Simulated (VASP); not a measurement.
# SrMg3: equation of state with PBE

The system is SrMg3.

```xyz
4
Lattice="-1.8131 5.5828 2.9841 1.8131 -5.5828 2.9841 1.8131 5.5828 -2.9841" Properties=species:S:1:pos:R:3 pbc="T T T"
Sr    0.0000    0.0000    2.0644
Mg    1.8131   -2.8906    2.9387
Mg    1.8131    2.8906    2.9387
Mg    0.0000    5.5828    2.0051
```

The cell comes from a database or a generator and needn't be the stable form of this composition.

```
Program             : VASP 6.6.1
Task                : equation of state
Functional          : PBE
Potentials or basis : VASP PAW PBE potentials, release 64 (Sr_sv, Mg)
Cutoff              : 520 eV
k mesh              : 9 × 9 × 9
Occupations         : fermi-dirac, width 0.05 eV
Spin                : no spin polarisation
```

```
Equilibrium volume                        : 30.22 Å³/atom
Bulk modulus at fixed shape and positions : 23 GPa
Pressure derivative of the bulk modulus   : 3.9
```

Energy against volume, from the lowest point:
| volume (Å³/atom) | energy (meV/atom) |
| --- | --- |
| 28.393 | 8.87 |
| 28.997 | 3.85 |
| 29.601 | 0.96 |
| 30.205 | 0.00 |
| 30.809 | 0.79 |
| 31.413 | 3.17 |

All runs of the series together: 45 min on 1 thread of AMD EPYC 7R43 64-Core Processor (Zen 3), on a shared host.

Caveat: the cell was scaled at fixed shape and fractional positions, which overstates the stiffness of a crystal with free parameters, most of all of layers and chains.
